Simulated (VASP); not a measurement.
# Si (P6/mmm) in VASP: a series of runs

One crystal, Si, is run at these levels: PBEsol; tasks: single point.

Everything below comes from runs of VASP 6.6.1. Logs are shortened: lines on timing, memory, paths and dates and some standing lists are left out, and cuts for length are marked.

### 1 The cell of the first run

Symmetry: P6/mmm, No. 191, hexagonal system. Conventional cell: a = 2.660 Å, b = 2.660 Å, c = 2.466 Å, α = 90.00°, β = 90.00°, γ = 120.00°. Around Si (site symmetry 6/mmm) lie 8 Si at 2.47 to 2.66 Å.

This isn't the form of Si at room conditions, which is diamond.

### 2 Single point, PBEsol (strain +0.015 along x and y, +0.000 along z, atoms carried along)

Contents of INCAR:

```
  PREC = Accurate
  ENCUT = 520
  EDIFF = 1E-6
  ISMEAR = 0
  SIGMA = 0.15
  LREAL = F
  LASPH = T
  NELM = 100
  ALGO = Normal
  ISIF = 2
  LWAVE = F
  LCHARG = F
  GGA = PS
  NBANDS = 8
```

Contents of KPOINTS:

```
regular mesh
0
Gamma
  21 21 20
```

Contents of POSCAR:

```
Si
1.0
    2.6598509571      0.0000000000      0.0000000000
   -1.3299254786      2.3034984991      0.0000000000
    0.0000000000      0.0000000000      2.4663543900
Si
1
Direct
    0.0000000000      0.0000000000      0.0000000000
```

Potentials or basis: VASP PAW PBE potentials, release 64 (Si).

On the command line:

```bash
cat potpaw_PBE.64/Si/POTCAR > POTCAR
mpirun -np 1 vasp_std > vasp.out
```

OUTCAR:

```text
PREC = Accurate
   ENCUT = 520
   EDIFF = 1E-6
   ISMEAR = 0
   LREAL = F
   LASPH = T
   NELM = 100
   ISIF = 2
   GGA = PS

 ion  position               nearest neighbor table
   1  0.000  0.000  0.000-

  LATTYP: Found a hexagonal cell.
 ALAT       =     2.6598509571
 C/A-ratio  =     0.9272528536

  Lattice vectors:

 A1 = (   2.6598509571,   0.0000000000,   0.0000000000)
 A2 = (  -1.3299254786,   2.3034984991,   0.0000000000)
 A3 = (   0.0000000000,   0.0000000000,   2.4663543900)

Analysis of symmetry for initial positions (statically):
=====================================================================
 Subroutine PRICEL returns:
 Original cell was already a primitive cell.

 Routine SETGRP: Setting up the symmetry group for a
 hexagonal supercell.

 Subroutine GETGRP returns: Found 24 space group operations
 (whereof 24 operations were pure point group operations)
 out of a pool of 24 trial point group operations.

The static configuration has the point symmetry D_6h.

Analysis of symmetry for dynamics (positions and initial velocities):
=====================================================================
 Subroutine PRICEL returns:
 Original cell was already a primitive cell.

 Routine SETGRP: Setting up the symmetry group for a
 hexagonal supercell.

 Subroutine GETGRP returns: Found 24 space group operations
 (whereof 24 operations were pure point group operations)
 out of a pool of 24 trial point group operations.

The dynamic configuration has the point symmetry D_6h.

 Subroutine INISYM returns: Found 24 space group operations
 (whereof 24 operations are pure point group operations),
 and found     1 'primitive' translations

----------------------------------------------------------------------------------------

                                     Primitive cell

  volume of cell :      15.1113

  direct lattice vectors                    reciprocal lattice vectors
     2.659850957  0.000000000  0.000000000     0.375960915  0.217061136  0.000000000
    -1.329925479  2.303498499  0.000000000     0.000000000  0.434122271  0.000000000
     0.000000000  0.000000000  2.466354390     0.000000000  0.000000000  0.405456736

  length of vectors
     2.659850957  2.659850957  2.466354390     0.434122271  0.434122271  0.405456736

  position of ions in fractional coordinates (direct lattice)
     0.000000000  0.000000000  0.000000000

  ion indices of the primitive-cell ions
   primitive index   ion index
                 1           1

----------------------------------------------------------------------------------------

 KPOINTS: regular mesh

Automatic generation of k-mesh.
 Grid dimensions read from file:
 generate k-points for:   21   21   20

 Generating k-lattice:

  Cartesian coordinates                     Fractional coordinates (reciprocal lattice)
     0.017902901  0.010336245  0.000000000     0.047619048  0.000000000  0.000000000
     0.000000000  0.020672489  0.000000000     0.000000000  0.047619048  0.000000000
     0.000000000  0.000000000  0.020272837     0.000000000  0.000000000  0.050000000

  Length of vectors
     0.020672489  0.020672489  0.020272837

  Shift w.r.t. Gamma in fractional coordinates (k-lattice)
     0.000000000  0.000000000  0.000000000

 Subroutine IBZKPT returns following result:
 ===========================================

 Found    528 irreducible k-points:

 Following reciprocal coordinates:
            Coordinates               Weight
  0.000000  0.000000  0.000000      1.000000
  0.047619 -0.000000  0.000000      6.000000
  0.095238 -0.000000  0.000000      6.000000
  0.142857  0.000000  0.000000      6.000000
  0.190476 -0.000000  0.000000      6.000000
  0.238095  0.000000  0.000000      6.000000
[... 16 lines left out ...]
  0.142857  0.095238  0.000000     12.000000
  0.190476  0.095238  0.000000     12.000000
 [... further k-points ...]
   k-points           NKPTS =    528   k-points in BZ     NKDIM =    528   number of bands    NBANDS=      8
   number of dos      NEDOS =    301   number of ions     NIONS =      1
   total plane-waves  NPLWV =   7200
   dimension x,y,z NGX =    20 NGY =   20 NGZ =   18
   dimension x,y,z NGXF=    40 NGYF=   40 NGZF=   36
   ions per type =               1
   NGX,Y,Z   is equivalent  to a cutoff of  12.50, 12.50, 12.13 a.u.
   NGXF,Y,Z  is equivalent  to a cutoff of  25.00, 25.00, 24.27 a.u.
 SYSTEM =  unknown system
   PREC   = accura    normal or accurate (medium, high low for compatibility)
   ISTART =      0    job   : 0-new  1-cont  2-samecut
   ICHARG =      2    charge: 1-file 2-atom 10-const
   ISPIN  =      1    spin polarized calculation?
   LNONCOLLINEAR =      F non collinear calculations
   LSORBIT =      F    spin-orbit coupling
   LASPH  =      T    aspherical Exc in radial PAW
   ENCUT  =  520.0 eV  38.22 Ry    6.18 a.u.   4.95  4.95  4.59*2*pi/ulx,y,z
   NELM   =    100;   NELMIN=  2; NELMDL= -5     # of ELM steps
   EDIFF  = 0.1E-05   stopping-criterion for ELM
   LREAL  =      F    real-space projection
   EDIFFG = 0.1E-04   stopping-criterion for IOM
   NSW    =      0    number of steps for IOM
   IBRION =     -1    ionic relax: 0-MD 1-quasi-New 2-CG
   NFREE  =      0    steps in history (QN), initial steepest desc. (CG)
   ISIF   =      2    stress and relaxation
   ISYM   =      2    0-nonsym 1-usesym 2-fastsym
   POTIM  = 0.5000    time-step for ionic-motion
   TEBEG  =    0.0;   TEEND  =   0.0 temperature during run
   PSTRESS=    0.0 pullay stress
   NELECT =       4.0000    total number of electrons
   NUPDOWN=      -1.0000    fix difference up-down
   EMIN   =  10.00;   EMAX   =-10.00  energy-range for DOS
   EFERMI =   0.00;   METHOD = LEGACY
   ISMEAR =     0;   SIGMA  =   0.15  broadening in eV -4-tet -1-fermi 0-gaus
   EFERMI_NEDOS =   21; number of points for ismear=-14 and -15
   IALGO  =     38    algorithm
   IMIX   =      4    mixing-type and parameters
     AMIX     =   0.40;   BMIX     =  1.00
     AMIX_MAG =   1.60;   BMIX_MAG =  1.00
  volume/ion in A,a.u.               =      15.11       101.98
  Fermi-wavevector in a.u.,A,eV,Ry     =   1.051142  1.986370 15.033061  1.104899
  Thomas-Fermi vector in A             =   2.186173
   LORBIT       =      0    0 simple, 1 ext, 2 COOP (PROOUT), +10 PAW based schemes
   GGA     = PS    functional components
   LHFCALC =     F    Hartree Fock is set to
   AEXX    =    0.0000 exact exchange contribution
   IVDW    =     0    specifies the selected vdW correction
   LEPSILON=     F    determine dielectric tensor
   LRPA    =     F    only Hartree local field effects (RPA)
 non-spin polarized calculation
 Gauss-broadening in eV      SIGMA  =   0.15
  energy-cutoff  :      520.00
  volume of cell :       15.11
 maximum number of plane-waves:       435
 NGX is ok and might be reduce to    20
   NGX =  9   NGY =  9   NGZ =  9

 number of electron       3.9999999 magnetization

 Free energy of the ion-electron system (eV)
  ---------------------------------------------------
  ext. energy  EPLUGINS =         0.00000000
  ---------------------------------------------------
  free energy    TOTEN  =        -5.54894402 eV

  energy without entropy =       -5.54440513  energy(sigma->0) =       -5.54667457

 E-fermi :   9.2730     XC(G=0): -11.0143

 val. band max:        9.2676254542   @ k =   0.3810   0.0476   0.4000
 cond. band min:       9.2801282605   @ k =   0.3810   0.2381   0.3500
 fundamental gap:      0.0125028063
 Fermi energy:         9.2730252224

 k-point     1 :       0.0000    0.0000    0.0000
  band No.  band energies     occupation
      1      -4.6122      2.00000
      2      16.9053      0.00000
      3      17.5030      0.00000
      4      19.0307      0.00000
      5      19.0307      0.00000
      6      21.2603      0.00000
      7      21.2603      0.00000
      8      26.4967      0.00000

 k-point     2 :       0.0476   -0.0000    0.0000
  band No.  band energies     occupation
      1      -4.5505      2.00000
      2      16.5688      0.00000
      3      17.5546      0.00000
      4      18.6045      0.00000
      5      18.7326      0.00000
      6      21.2334      0.00000
      7      21.7942      0.00000
      8      27.1771      0.00000

 k-point     3 :       0.0952   -0.0000    0.0000
  band No.  band energies     occupation
      1      -4.3654      2.00000
      2      15.5194      0.00000
      3      17.7091      0.00000
      4      17.8225      0.00000
      5      18.2280      0.00000
      6      21.2335      0.00000
      7      22.8983      0.00000
      8      28.5504      0.00000

 k-point     4 :       0.1429    0.0000    0.0000
  band No.  band energies     occupation
      1      -4.0574      2.00000
      2      13.9768      0.00000
      3      17.0335      0.00000
      4      17.7837      0.00000
      5      17.9661      0.00000
      6      21.3543      0.00000
      7      24.2218      0.00000
      8      29.4403      0.00000

 k-point     5 :       0.1905   -0.0000    0.0000
  band No.  band energies     occupation
      1      -3.6272      2.00000
      2      12.2527      0.00000
      3      16.3153      0.00000
      4      17.3551      0.00000
      5      18.3243      0.00000
      6      21.6355      0.00000
      7      25.6828      0.00000
      8      30.3217      0.00000
[... 177 lines left out ...]
 k-point    22 :       0.0952    0.0952    0.0000
  band No.  band energies     occupation
      1      -3.8729      2.00000
      2      13.6788      0.00000
      3      15.0848      0.00000
      4      18.1198      0.00000
      5      19.0030      0.00000
      6      21.6960      0.00000
      7      24.0698      0.00000
      8      30.3724      0.00000

 k-point    23 :       0.1429    0.0952    0.0000
  band No.  band energies     occupation
      1      -3.4432      2.00000
      2      12.2703      0.00000
      3      13.9642      0.00000
      4      18.4772      0.00000
      5      19.1955      0.00000
      6      21.9907      0.00000
      7      24.9900      0.00000
      8      31.3579      0.00000

 k-point    24 :       0.1905    0.0952    0.0000
  band No.  band energies     occupation
      1      -2.8926      2.00000
      2      10.6195      0.00000
      3      13.1922      0.00000
      4      18.9332      0.00000
      5      19.1845      0.00000
      6      22.3674      0.00000
      7      26.2239      0.00000
      8      30.4433      0.00000

 [... further k-points ...]
[... 5 lines left out ...]
  --------------------------------------------------------------------------------------
  -------------------------------------------------------------------------------------
  Total       -0.2657276     -0.2657276     -0.1334586      0.0000000     -0.0000000      0.0000000
  in kB      -28.1738694    -28.1738694    -14.1499957      0.0000000     -0.0000000      0.0000000
  external PRESSURE =     -23.4992448 kB  Pullay stress =       0.0000000 kB

 VOLUME and BASIS-vectors are now :
 -----------------------------------------------------------------------------
  energy-cutoff  :      520.00
  volume of cell :       15.11
      direct lattice vectors                 reciprocal lattice vectors
     2.659850957  0.000000000  0.000000000     0.375960915  0.217061136  0.000000000
    -1.329925479  2.303498499  0.000000000     0.000000000  0.434122271  0.000000000
     0.000000000  0.000000000  2.466354390     0.000000000  0.000000000  0.405456736

 POSITION                                       TOTAL-FORCE (eV/Angst)
 -----------------------------------------------------------------------------------
      0.00000      0.00000      0.00000         0.000000      0.000000      0.000000
 -----------------------------------------------------------------------------------
    total drift:                                0.000000     -0.000000     -0.000000

  FREE ENERGIE OF THE ION-ELECTRON SYSTEM (eV)
  ---------------------------------------------------
  free  energy   TOTEN  =        -5.5489440232 eV

  energy  without entropy=       -5.5444051261  energy(sigma->0) =       -5.54667457
```

It took 18 s on 1 thread of AMD EPYC 9R45 (Zen 5), shared host; peak memory 0.13 GiB.

What came out:

- Free energy: -5.5489 eV
- Pressure: -2.3 GPa
- Band gap on the k mesh: none (metal or under the smearing width)

Stress tensor (GPa, compression positive):
```
-2.82  0.00  0.00
 0.00 -2.82  0.00
 0.00  0.00 -1.41
```

Levels at points of the mesh, in eV from the Fermi level:
```
           k point  band 1  band 2  band 3  band 4  band 5  band 6
(0.00, 0.00, 0.00)  -13.89    7.63    8.23    9.76    9.76   11.99
(0.00, 0.00, 0.50)   -8.93   -7.04   13.38   13.38   14.83   14.83
```

Caveat: the PAW data sets were made with another functional, which shifts forces and pressure a little.

### 3 Single point, PBEsol (strain +0.030 along x and y, -0.015 along z, atoms carried along)

Contents of INCAR:

```
SYSTEM = Si
PREC     = Accurate       ! precision mode
ENCUT    = 520            ! plane-wave cutoff, eV
EDIFF    = 1E-6           ! SCF threshold, eV
ISMEAR   = 0              ! smearing method
SIGMA    = 0.15           ! smearing width, eV
LREAL    = .FALSE.        ! projectors in reciprocal space
LASPH    = .TRUE.         ! aspherical terms in the spheres
NELM     = 100            ! most SCF steps
ALGO     = Normal         ! electronic algorithm
ISIF     = 2              ! what is computed and relaxed
LWAVE    = .FALSE.        ! write WAVECAR
LCHARG   = .TRUE.         ! write CHGCAR
GGA      = PS             ! functional
LELF     = .TRUE.         ! ELF
LVHAR    = .TRUE.       
NBANDS   = 8              ! bands
```

Contents of KPOINTS:

```
Automatic mesh
0
G
  21 21 20
  0 0 0
```

Contents of POSCAR:

```
Si
1.0
    2.6991590993      0.0000000000      0.0000000000
   -1.3495795497      2.3375403489      0.0000000000
    0.0000000000      0.0000000000      2.4293590741
Si
1
Direct
    0.0000000000      0.0000000000      0.0000000000
```

Potentials or basis: VASP PAW PBE potentials, release 64 (Si).

On the command line:

```bash
cat potpaw_PBE.64/Si/POTCAR > POTCAR
mpirun -np 1 vasp_std > vasp.out
```

OUTCAR:

```text
SYSTEM = Si
   PREC = Accurate
   ENCUT = 520
   EDIFF = 1E-6
   ISMEAR = 0
   LREAL = .FALSE.
   LASPH = .TRUE.
   NELM = 100
   ISIF = 2
   GGA = PS

 ion  position               nearest neighbor table
   1  0.000  0.000  0.000-

  LATTYP: Found a hexagonal cell.
 ALAT       =     2.6991590993
 C/A-ratio  =     0.9000429336

  Lattice vectors:

 A1 = (   2.6991590993,   0.0000000000,   0.0000000000)
 A2 = (  -1.3495795497,   2.3375403489,   0.0000000000)
 A3 = (   0.0000000000,   0.0000000000,   2.4293590741)

[... 436 lines left out ...]
      1      -2.9998      2.00000
      2      10.1307      0.00000
      3      12.7126      0.00000
      4      18.8919      0.00000
      5      19.5179      0.00000
      6      21.9723      0.00000
      7      25.6533      0.00000
      8      30.6079      0.00000

 [... further k-points ...]
[... 5 lines left out ...]
  --------------------------------------------------------------------------------------
  -------------------------------------------------------------------------------------
  Total       -0.5865902     -0.5865902      0.2371601      0.0000000      0.0000000      0.0000000
  in kB      -61.3149029    -61.3149029     24.7897974      0.0000000      0.0000000      0.0000000
  external PRESSURE =     -32.6133361 kB  Pullay stress =       0.0000000 kB

 VOLUME and BASIS-vectors are now :
 -----------------------------------------------------------------------------
  energy-cutoff  :      520.00
  volume of cell :       15.33
      direct lattice vectors                 reciprocal lattice vectors
     2.699159099  0.000000000  0.000000000     0.370485756  0.213900051  0.000000000
    -1.349579550  2.337540349  0.000000000     0.000000000  0.427800102  0.000000000
     0.000000000  0.000000000  2.429359074     0.000000000  0.000000000  0.411631204

 POSITION                                       TOTAL-FORCE (eV/Angst)
 -----------------------------------------------------------------------------------
      0.00000      0.00000      0.00000         0.000000      0.000000      0.000000
 -----------------------------------------------------------------------------------
    total drift:                                0.000000      0.000000      0.000000

  FREE ENERGIE OF THE ION-ELECTRON SYSTEM (eV)
  ---------------------------------------------------
  free  energy   TOTEN  =        -5.5357550431 eV

  energy  without entropy=       -5.5319328364  energy(sigma->0) =       -5.53384394
```

stdout:

```text
POSCAR found type information on POSCAR Si
 POSCAR found :  1 types and       1 ions
 scaLAPACK will be used
 -----------------------------------------------------------------------------
|                                                                             |
|                                                                             |
|     You enforced a specific xc type in the INCAR file but a different       |
|     I HOPE YOU KNOW WHAT YOU ARE DOING!                                     |
|                                                                             |
 -----------------------------------------------------------------------------

 LDA part: xc-table for (Slater+PW92), standard interpolation
 POSCAR, INCAR and KPOINTS ok, starting setup
 FFT: planning ... GRIDC
 FFT: planning ... GRID_SOFT
 FFT: planning ... GRID
 WAVECAR not read
 entering main loop
```

It took 20 s on 1 thread of AMD EPYC 9R45 (Zen 5), shared host; peak memory 0.13 GiB.

What came out:

```yaml
Free_energy: -5.5358 eV
Pressure: -3.3 GPa
Band_gap_on_the_k_mesh: none (metal or under the smearing width)
```

Stress tensor (GPa, compression positive):
```
-6.13  0.00  0.00
 0.00 -6.13  0.00
 0.00  0.00  2.48
```

Levels at points of the mesh, in eV from the Fermi level:
| k point | band 1 | band 2 | band 3 | band 4 | band 5 | band 6 |
| --- | --- | --- | --- | --- | --- | --- |
| (0.00, 0.00, 0.00) | -13.78 | 7.82 | 9.03 | 9.05 | 9.05 | 11.60 |
| (0.00, 0.00, 0.50) | -8.51 | -6.93 | 12.92 | 12.92 | 14.72 | 14.72 |

Caveat: the PAW data sets were made with another functional, which shifts forces and pressure a little.
